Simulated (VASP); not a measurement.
# Sb2PdPt with optB88-vdW: from relaxation to properties, part 5 of 7

Wanted: the relaxed cell of Sb2PdPt and its properties. The cell is invented: it takes the structure of a Materials Project entry for Bi2PdPt (space group 164 there), with some of its atoms replaced by other elements, volume scaled by an estimate. It may not be a known or stable phase. The atoms of the start are displaced at random from the sites of a P-3m1 cell.

VASP 6.6.1; optB88-vdW; plane waves and PAW (Pt, Sb, Pd); invented cell.

So far. Step 5 (Band structure (optB88-vdW)): There is no gap at this level. Step 6 (Total and projected DOS (optB88-vdW)): The finer mesh and the other smearing move the Fermi level by -0.02 eV from the 6×6×4 run, a small shift, which tests the Fermi level alone. Of the states within 0.3 eV of the Fermi level, the largest shares in the PAW spheres are Pd d 21 %, Pt d 19 % and Sb p 18 %. The rest lies in smaller channels or between the spheres.

## 7. Zone-centre phonons (optB88-vdW)

Zone-centre modes test whether the atoms sit at a minimum within this cell. IBRION = 6 takes the force constants from differences of forces between displaced cells, so the forces must be tight.

Contents of INCAR:

```
SYSTEM = Sb2PdPt
PREC = Accurate
ENCUT = 400
EDIFF = 1E-08
NELM = 100
ISMEAR = 1
SIGMA = 0.2
LREAL = .FALSE.
ALGO = Normal
GGA = BO
AGGAC = 0
LUSE_VDW = .TRUE.
PARAM1 = 0.1833333333
PARAM2 = 0.22
LASPH = .TRUE.
NBANDS = 21
LORBIT = 11
LWAVE = .FALSE.
LCHARG = .FALSE.
KPAR = 2
IBRION = 6
NFREE = 2
POTIM = 0.015
ISIF = 2
NSW = 1
```

Contents of POSCAR:

```
Sb2PdPt
1.0
    4.1569666400      0.0000000000      0.0000000000
   -2.0784833200      3.6000387100      0.0000000000
    0.0000000000      0.0000000000      5.7040739400
Pt Sb Pd
1 2 1
Direct
    0.0000000000      0.0000000000      0.0000000000
    0.3333333330      0.6666666670      0.7545235140
    0.6666666670      0.3333333330      0.2454764860
    0.0000000000      0.0000000000      0.5000000000
```

Contents of KPOINTS:

```
Automatic mesh
0
Gamma
11 11 7
0 0 0
```

The projector-augmented-wave data sets are Pt, Sb and Pd (PBE family, release 64).

Started as:

```
$ mpirun -np 2 vasp_std
```

The log of the run:

```text
[... set-up lines as in an earlier step ...]
 entering main loop
       N       E                     dE             d eps       ncg     rms          rms(c)
DAV:   1     0.152606431585E+03    0.15261E+03   -0.10806E+04  4012   0.998E+02
DAV:   2    -0.558377521677E+01   -0.15819E+03   -0.14879E+03  4544   0.221E+02
DAV:   3    -0.118853170460E+02   -0.63015E+01   -0.61187E+01  4732   0.464E+01
DAV:   4    -0.119688962541E+02   -0.83579E-01   -0.83365E-01  4376   0.570E+00
DAV:   5    -0.119702672947E+02   -0.13710E-02   -0.13708E-02  4727   0.787E-01    0.955E+00
DAV:   6    -0.117215618167E+02    0.24871E+00   -0.14386E+00  4238   0.112E+01    0.522E+00
DAV:   7    -0.116442512978E+02    0.77311E-01   -0.41130E-01  4131   0.824E+00    0.309E+00
DAV:   8    -0.116156371624E+02    0.28614E-01   -0.14203E-01  4306   0.488E+00    0.842E-01
DAV:   9    -0.116095617470E+02    0.60754E-02   -0.36453E-02  4263   0.215E+00    0.261E-01
DAV:  10    -0.116095390387E+02    0.22708E-04   -0.15691E-03  4593   0.329E-01    0.179E-01
DAV:  11    -0.116095802455E+02   -0.41207E-04   -0.71222E-04  4213   0.213E-01    0.355E-02
DAV:  12    -0.116095668023E+02    0.13443E-04   -0.63184E-05  4598   0.988E-02    0.947E-03
DAV:  13    -0.116095686130E+02   -0.18107E-05   -0.67358E-06  4288   0.190E-02    0.457E-03
DAV:  14    -0.116095683675E+02    0.24543E-06   -0.63550E-07  4568   0.799E-03    0.216E-03
DAV:  15    -0.116095683974E+02   -0.29896E-07   -0.12631E-07  4378   0.304E-03    0.783E-04
DAV:  16    -0.116095684036E+02   -0.61946E-08   -0.75815E-09  2975   0.538E-04
   1 F= -.11609568E+02 E0= -.11609224E+02  d E =-.103365E-02
 Found     6 degrees of freedom:
 Finite differences POTIM= 0.01500 DOF=   6
 bond charge predicted
       N       E                     dE             d eps       ncg     rms          rms(c)
DAV:   1    -0.116076941103E+02    0.18743E-02   -0.12524E+00  9828   0.556E+00    0.783E-02
DAV:   2    -0.116091612875E+02   -0.14672E-02   -0.15193E-02 11108   0.817E-01    0.720E-02
DAV:   3    -0.116091263166E+02    0.34971E-04   -0.32674E-04 11283   0.119E-01    0.592E-02
DAV:   4    -0.116090485737E+02    0.77743E-04   -0.27635E-04 10733   0.912E-02    0.117E-02
DAV:   5    -0.116090531984E+02   -0.46248E-05   -0.20808E-05 11422   0.405E-02    0.136E-02
DAV:   6    -0.116090507458E+02    0.24526E-05   -0.33012E-06 10963   0.192E-02    0.917E-03
DAV:   7    -0.116090489416E+02    0.18042E-05   -0.82120E-06 10608   0.142E-02    0.920E-04
DAV:   8    -0.116090489568E+02   -0.15237E-07   -0.20995E-07 11488   0.302E-03    0.544E-04
DAV:   9    -0.116090489498E+02    0.69963E-08   -0.19916E-08  7160   0.869E-04
   2 F= -.11609049E+02 E0= -.11608703E+02  d E =-.103686E-02
[... from here on, the cycles between the ionic steps are left out ...]
   3 F= -.11609049E+02 E0= -.11608703E+02  d E =-.103691E-02
   4 F= -.11608509E+02 E0= -.11608167E+02  d E =-.102653E-02
   5 F= -.11608509E+02 E0= -.11608167E+02  d E =-.102658E-02
   6 F= -.11608901E+02 E0= -.11608561E+02  d E =-.102020E-02
   7 F= -.11608901E+02 E0= -.11608561E+02  d E =-.102007E-02
   8 F= -.11610256E+02 E0= -.11610007E+02  d E =-.749204E-03
   9 F= -.11607775E+02 E0= -.11607356E+02  d E =-.125711E-02
  10 F= -.11609257E+02 E0= -.11608911E+02  d E =-.103772E-02
  11 F= -.11609257E+02 E0= -.11608911E+02  d E =-.103768E-02
  12 F= -.11608628E+02 E0= -.11608285E+02  d E =-.103080E-02
 Finite differences progress:
  Degree of freedom:   6/  6
  Displacement:        1/  2
  Total:              11/ 12
 bond charge predicted
       N       E                     dE             d eps       ncg     rms          rms(c)
DAV:   1    -0.116030534125E+02    0.55749E-02   -0.52763E+00  3948   0.119E+01    0.198E-01
DAV:   2    -0.116088713836E+02   -0.58180E-02   -0.64103E-02  4518   0.171E+00    0.118E-01
DAV:   3    -0.116087868189E+02    0.84565E-04   -0.14304E-03  4428   0.257E-01    0.877E-02
DAV:   4    -0.116086502172E+02    0.13660E-03   -0.19707E-04  4513   0.929E-02    0.408E-02
DAV:   5    -0.116086370611E+02    0.13156E-04   -0.22082E-04  4303   0.974E-02    0.209E-02
DAV:   6    -0.116086304367E+02    0.66245E-05   -0.15400E-05  4298   0.414E-02    0.122E-02
DAV:   7    -0.116086282880E+02    0.21486E-05   -0.96983E-06  4368   0.170E-02    0.258E-03
DAV:   8    -0.116086283097E+02   -0.21674E-07   -0.39242E-07  4801   0.405E-03    0.538E-04
DAV:   9    -0.116086283054E+02    0.43033E-08   -0.28105E-08  3914   0.105E-03
  13 F= -.11608628E+02 E0= -.11608285E+02  d E =-.103077E-02
 Finite differences progress:
  Degree of freedom:   6/  6
  Displacement:        2/  2
  Total:              12/ 12
```

Run time: 11 min. Hardware: 2 MPI ranks of Intel Xeon 6975P-C (Granite Rapids), shared host; peak memory 1.9 GiB; 22 min of CPU time.

OUTCAR, selected parts (step 7):

```text
   k-points           NKPTS =     94   k-points in BZ     NKDIM =     94   number of bands    NBANDS=     21

   NELECT =      30.0000    total number of electrons

 E-fermi :   8.9208

 k-point     1 :       0.0000    0.0000    0.0000
  band No.  band energies     occupation
    ...
      8       5.1546      2.00000
      9       5.7339      2.00000
     10       5.7339      2.00000
     11       6.7717      2.00000
     12       6.7717      2.00000
     13       9.0292      0.21541
     14       9.2864     -0.02676
     15       9.2864     -0.02676
     16      11.1871     -0.00000
     17      12.0066     -0.00000
    ...

Total vdW correction in eV:      5.6702439

  Total        0.2951718      0.2951718      0.0586471      0.0000000      0.0000000      0.0000000
  in kB        5.5400874      5.5400874      1.1007498      0.0000000      0.0000000      0.0000000
  external PRESSURE =       4.0603082 kB  Pullay stress =       0.0000000 kB

 POSITION                                       TOTAL-FORCE (eV/Angst)
 -----------------------------------------------------------------------------------
      0.00000      0.00000      0.00000        -0.000000     -0.000000     -0.090633
     -0.00000      2.40003      4.30386         0.000000     -0.000000      0.065528
      2.07848      1.20001      1.40022        -0.000000      0.000000     -0.100270
      0.00000      0.00000      2.83704         0.000000     -0.000000      0.125375
 -----------------------------------------------------------------------------------
    total drift:                               -0.000001     -0.000000     -0.000187

  FREE ENERGIE OF THE ION-ELECTRON SYSTEM (eV)
  ---------------------------------------------------
  free  energy   TOTEN  =       -11.6086283054 eV

  energy  without entropy=      -11.6075975326  energy(sigma->0) =      -11.60828471

Total vdW correction in eV:      5.6702435

 Eigenvectors and eigenvalues of the dynamical matrix
 ----------------------------------------------------

   1 f  =    5.140465 THz    32.298494 2PiTHz  171.467455 cm-1    21.259245 meV
             X         Y         Z           dx          dy          dz
      0.000000  0.000000  0.000000     0.000000   -0.000000   -0.567294
     -0.000000  2.400026  4.303858    -0.000000    0.000000   -0.025545
      2.078483  1.200013  1.400216    -0.000000    0.000000   -0.025545
      0.000000  0.000000  2.852037     0.000000   -0.000000    0.822723

   2 f  =    4.378257 THz    27.509398 2PiTHz  146.042924 cm-1    18.107007 meV
             X         Y         Z           dx          dy          dz
      0.000000  0.000000  0.000000    -0.475950    0.000000    0.000000
     -0.000000  2.400026  4.303858     0.523188   -0.000000   -0.000000
      2.078483  1.200013  1.400216     0.523188   -0.000000    0.000000
      0.000000  0.000000  2.852037    -0.475415    0.000000    0.000000

   3 f  =    4.378257 THz    27.509398 2PiTHz  146.042924 cm-1    18.107007 meV
             X         Y         Z           dx          dy          dz
      0.000000  0.000000  0.000000    -0.000000   -0.475950    0.000000
     -0.000000  2.400026  4.303858     0.000000    0.523188    0.000000
      2.078483  1.200013  1.400216     0.000000    0.523188   -0.000000
      0.000000  0.000000  2.852037    -0.000000   -0.475415   -0.000000

   4 f  =    3.742456 THz    23.514547 2PiTHz  124.834908 cm-1    15.477549 meV
             X         Y         Z           dx          dy          dz
      0.000000  0.000000  0.000000    -0.000000   -0.000000    0.000000
     -0.000000  2.400026  4.303858     0.000000    0.000000   -0.707107
      2.078483  1.200013  1.400216    -0.000000   -0.000000    0.707107
      0.000000  0.000000  2.852037     0.000000   -0.000000   -0.000000

   5 f  =    3.644973 THz    22.902040 2PiTHz  121.583209 cm-1    15.074390 meV
             X         Y         Z           dx          dy          dz
      0.000000  0.000000  0.000000    -0.000000   -0.000000   -0.000000
     -0.000000  2.400026  4.303858     0.707107   -0.000000    0.000000
      2.078483  1.200013  1.400216    -0.707107    0.000000   -0.000000
      0.000000  0.000000  2.852037    -0.000000   -0.000000    0.000000

   6 f  =    3.644973 THz    22.902040 2PiTHz  121.583209 cm-1    15.074390 meV
             X         Y         Z           dx          dy          dz
      0.000000  0.000000  0.000000     0.000000    0.000000    0.000000
     -0.000000  2.400026  4.303858    -0.000000   -0.707107   -0.000000
      2.078483  1.200013  1.400216     0.000000    0.707107    0.000000
      0.000000  0.000000  2.852037     0.000000   -0.000000   -0.000000

   7 f  =    3.209079 THz    20.163237 2PiTHz  107.043349 cm-1    13.271678 meV
             X         Y         Z           dx          dy          dz
      0.000000  0.000000  0.000000    -0.000000    0.000000   -0.565824
     -0.000000  2.400026  4.303858     0.000000   -0.000000    0.525365
      2.078483  1.200013  1.400216     0.000000   -0.000000    0.525365
      0.000000  0.000000  2.852037     0.000000   -0.000000   -0.357530

   8 f  =    1.865869 THz    11.723603 2PiTHz   62.238701 cm-1     7.716612 meV
             X         Y         Z           dx          dy          dz
      0.000000  0.000000  0.000000    -0.643537   -0.000000    0.000000
     -0.000000  2.400026  4.303858     0.053352    0.000000   -0.000000
      2.078483  1.200013  1.400216     0.053352    0.000000   -0.000000
      0.000000  0.000000  2.852037     0.761687    0.000000    0.000000

   9 f  =    1.865869 THz    11.723603 2PiTHz   62.238701 cm-1     7.716612 meV
             X         Y         Z           dx          dy          dz
      0.000000  0.000000  0.000000    -0.000000    0.643537    0.000000
     -0.000000  2.400026  4.303858     0.000000   -0.053352   -0.000000
      2.078483  1.200013  1.400216     0.000000   -0.053352   -0.000000
      0.000000  0.000000  2.852037     0.000000   -0.761687   -0.000000

  10 f/i=    0.000357 THz     0.002242 2PiTHz    0.011904 cm-1     0.001476 meV
             X         Y         Z           dx          dy          dz
      0.000000  0.000000  0.000000     0.000000    0.000000    0.598349
     -0.000000  2.400026  4.303858     0.000000    0.000000    0.472588
      2.078483  1.200013  1.400216     0.000000    0.000000    0.472588
      0.000000  0.000000  2.852037     0.000000    0.000000    0.441928

  11 f/i=    0.003905 THz     0.024536 2PiTHz    0.130259 cm-1     0.016150 meV
             X         Y         Z           dx          dy          dz
      0.000000  0.000000  0.000000     0.065384   -0.595866    0.000000
     -0.000000  2.400026  4.303858     0.051558   -0.469861    0.000000
      2.078483  1.200013  1.400216     0.051558   -0.469861    0.000000
      0.000000  0.000000  2.852037     0.048019   -0.437616    0.000000

  12 f/i=    0.003905 THz     0.024536 2PiTHz    0.130259 cm-1     0.016150 meV
             X         Y         Z           dx          dy          dz
      0.000000  0.000000  0.000000    -0.595866   -0.065384    0.000000
     -0.000000  2.400026  4.303858    -0.469861   -0.051558    0.000000
      2.078483  1.200013  1.400216    -0.469861   -0.051558    0.000000
      0.000000  0.000000  2.852037    -0.437616   -0.048019    0.000000

 ELASTIC MODULI CONTR FROM IONIC RELAXATION (kBar)
 Direction    XX          YY          ZZ          XY          YZ          ZX
 --------------------------------------------------------------------------------
 XX        -231.6972    201.6880    -16.3898      0.0000    -47.8496      0.0000
 YY         201.6880   -231.6972    -16.3898     -0.0000     47.8496     -0.0000
 ZZ         -16.3898    -16.3898    -17.9028      0.0000     -0.0000      0.0000
 XY           0.0000     -0.0000      0.0000   -216.6926      0.0000    -47.8497
 YZ         -47.8496     47.8496     -0.0000      0.0000    -10.5660      0.0000
 ZX           0.0000     -0.0000      0.0000    -47.8497      0.0000    -10.5661
 --------------------------------------------------------------------------------

[... 6 parts as in an earlier step ...]

[... 10 further parts left out ...]
```

CONTCAR:

```
Sb2PdPt
   1.00000000000000
     4.1569666400000003    0.0000000000000000    0.0000000000000000
    -2.0784833200000001    3.6000387100000002    0.0000000000000000
     0.0000000000000000    0.0000000000000000    5.7040739399999998
  Pt              Sb              Pd
     1     2     1
Direct
     0.0000000000000000    0.0000000000000000    0.0000000000000000
     0.3333333329999988    0.6666666670000012    0.7545235139999988
     0.6666666670000012    0.3333333329999988    0.2454764860000012
     0.0000000000000000    0.0000000000000000    0.4973703005680182
```

The last energy, forces, stress and levels in OUTCAR belong to the last displaced cell, not to the cell of POSCAR.

This step gave:

```yaml
bands: 21
irreducible_k_points: 94
pressure_of_the_cell: 0.3996 GPa
largest_force_of_the_cell: 0.08272 eV/Å
```

The modes at Γ (shares of kinetic energy by element, %):

```
mode  frequency (cm⁻¹)  symmetry  Pt %  Sb %  Pd %
   1              -0.1  acoustic    36    45    19
   2              -0.1  acoustic    36    45    19
   3               0.0  acoustic    36    45    20
   4              62.2        Eu    41     1    58
   5              62.2        Eu    41     1    58
   6             107.0       A2u    32    55    13
   7             121.6        Eg     0   100     0
   8             121.6        Eg     0   100     0
   9             124.8       A1g     0   100     0
  10             146.0        Eu    23    55    23
  11             146.0        Eu    23    55    23
  12             171.5       A2u    32     0    68
```

Displacements in mode 5 (62.2 cm⁻¹), the largest set to 1:
```
Pt1 -0.62  0.00  0.00
Sb2  0.07  0.00  0.00
Sb3  0.07  0.00  0.00
Pd4  1.00  0.00  0.00
```

Displacements in mode 12 (171.5 cm⁻¹), the largest set to 1:
```
Pt1  0.00  0.00 -0.51
Sb2  0.00  0.00 -0.03
Sb3  0.00  0.00 -0.03
Pd4  0.00  0.00  1.00
```

The three acoustic modes lie within 0.1 cm⁻¹ of zero, and all others are real. By the characters of their eigenvectors the optical modes sort into (cm⁻¹) Raman active: Eg 122, A1g 125; infrared active: Eu 62, A2u 107, Eu 146, A2u 171. With a centre of inversion no mode is active in both.

## 8. Volume scan with optB88-vdW

An equation of state needs energies on both sides of the minimum, all on one mesh and cutoff.

Edit INCAR of step 7 so:

```diff
@@ -3,6 +3,6 @@
 ENCUT = 400
-EDIFF = 1E-08
+EDIFF = 1E-06
 NELM = 100
-ISMEAR = 1
-SIGMA = 0.2
+ISMEAR = -1
+SIGMA = 0.05
 LREAL = .FALSE.
@@ -20,6 +20,2 @@
 KPAR = 2
-IBRION = 6
-NFREE = 2
-POTIM = 0.015
 ISIF = 2
-NSW = 1
```

Contents of POSCAR:

```
Sb2PdPt
1.0
    4.0721067749      0.0000000000      0.0000000000
   -2.0360533875      3.5265479112      0.0000000000
    0.0000000000      0.0000000000      5.5876315947
Pt Sb Pd
1 2 1
Direct
    0.0000000000      0.0000000000      0.0000000000
    0.3333333330      0.6666666670      0.7545235140
    0.6666666670      0.3333333330      0.2454764860
    0.0000000000      0.0000000000      0.5000000000
```

Contents of KPOINTS:

```
Automatic mesh
0
Gamma
6 6 4
0 0 0
```

Started as:

```
$ mpirun -np 2 vasp_std
```

The log of the run:

```text
[... set-up lines as in an earlier step ...]
 entering main loop
       N       E                     dE             d eps       ncg     rms          rms(c)
DAV:   1     0.160458988063E+03    0.16046E+03   -0.10981E+04  1008   0.101E+03
DAV:   2    -0.558064331185E+01   -0.16604E+03   -0.15728E+03  1173   0.227E+02
DAV:   3    -0.118350715784E+02   -0.62544E+01   -0.61401E+01  1197   0.478E+01
DAV:   4    -0.119045971553E+02   -0.69526E-01   -0.69484E-01  1143   0.552E+00
DAV:   5    -0.119058145855E+02   -0.12174E-02   -0.12173E-02  1191   0.762E-01    0.112E+01
DAV:   6    -0.116169267425E+02    0.28889E+00   -0.13618E+00  1106   0.108E+01    0.601E+00
DAV:   7    -0.115440867425E+02    0.72840E-01   -0.36245E-01  1061   0.743E+00    0.332E+00
DAV:   8    -0.115138189624E+02    0.30268E-01   -0.13235E-01  1111   0.465E+00    0.749E-01
DAV:   9    -0.115093301383E+02    0.44888E-02   -0.28108E-02  1153   0.192E+00    0.216E-01
DAV:  10    -0.115093640791E+02   -0.33941E-04   -0.12439E-03  1148   0.273E-01    0.144E-01
DAV:  11    -0.115094218880E+02   -0.57809E-04   -0.49290E-04  1108   0.174E-01    0.304E-02
DAV:  12    -0.115094127304E+02    0.91576E-05   -0.43477E-05  1183   0.813E-02    0.864E-03
DAV:  13    -0.115094137039E+02   -0.97342E-06   -0.44957E-06  1128   0.168E-02
   1 F= -.11509414E+02 E0= -.11505796E+02  d E =-.723502E-02
```

Wall time 30 s (2 MPI ranks); peak memory 0.72 GiB.

Parts of OUTCAR (step 8):

```text
   k-points           NKPTS =     24   k-points in BZ     NKDIM =     24   number of bands    NBANDS=     21

   ENCUT  =  400.0 eV  29.40 Ry    5.42 a.u.   6.64  6.64  9.11*2*pi/ulx,y,z

   NELECT =      30.0000    total number of electrons

 E-fermi :   9.9558

 k-point     1 :       0.0000    0.0000    0.0000
  band No.  band energies     occupation
    ...
      8       5.7343      2.00000
      9       6.3932      2.00000
     10       6.3932      2.00000
     11       7.5347      2.00000
     12       7.5347      2.00000
     13      10.0349      0.34074
     14      10.2451      0.00612
     15      10.2451      0.00612
     16      12.2828      0.00000
     17      12.9561      0.00000
    ...

Total vdW correction in eV:      5.4663007

  Total        4.1719986      4.1719986      4.4516246     -0.0000000      0.0000000     -0.0000000
  in kB       83.3024991     83.3024990     88.8858033     -0.0000000      0.0000000     -0.0000000
  external PRESSURE =      85.1636005 kB  Pullay stress =       0.0000000 kB

 POSITION                                       TOTAL-FORCE (eV/Angst)
 -----------------------------------------------------------------------------------
      0.00000      0.00000      0.00000        -0.000000      0.000000      0.000000
     -0.00000      2.35103      4.21600        -0.000000      0.000000     -0.130377
      2.03605      1.17552      1.37163         0.000000     -0.000000      0.130377
      0.00000      0.00000      2.79382        -0.000000      0.000000      0.000000
 -----------------------------------------------------------------------------------
    total drift:                                0.000000     -0.000000      0.000000

  FREE ENERGIE OF THE ION-ELECTRON SYSTEM (eV)
  ---------------------------------------------------
  free  energy   TOTEN  =       -11.5094137039 eV

  energy  without entropy=      -11.5021786847  energy(sigma->0) =      -11.50579619

Total vdW correction in eV:      5.4662285

[... 2 parts as in an earlier step ...]

[... 13 further parts left out ...]
```

The scan keeps the cell's shape and the fractional positions fixed.

Numbers from this step:

| Quantity | Value |
| --- | --- |
| SCF cycles | 13 |
| irreducible k-points | 24 |
| free energy (TOTEN) | -11.51 eV |
| energy at zero smearing | -11.51 eV |
| Fermi energy | 9.956 eV |
| pressure | 8.516 GPa |

Force by atom:

```
atom  x (eV/Å)  y (eV/Å)  z (eV/Å)   size
 Pt1     0.000     0.000     0.000  0.000
 Sb2     0.000     0.000    -0.130  0.130
 Sb3     0.000     0.000     0.130  0.130
 Pd4     0.000     0.000     0.000  0.000
```

The pressure here is 8.52 GPa.

(Continued in part 6 of 7.)

[Lines on the potential files, build, host, timing and source positions are cut from VASP's logs without a mark.]

[Logs are printed without paths, hosts, clocks, repeated set-up lines and the standing remarks that a program may print on its own settings, such as how far it seeks lower states.]

[Hosts, paths, dates, database ids (printed as entryN), source tags and the programs' standing remarks are cut or masked in the printed files.]

[A measured line is paired with the nearest computed mode of its activity, which favours agreement.]

[In band tables of VASP the shares of atoms and orbitals are scaled to a sum of 1 inside the atoms' spheres.]
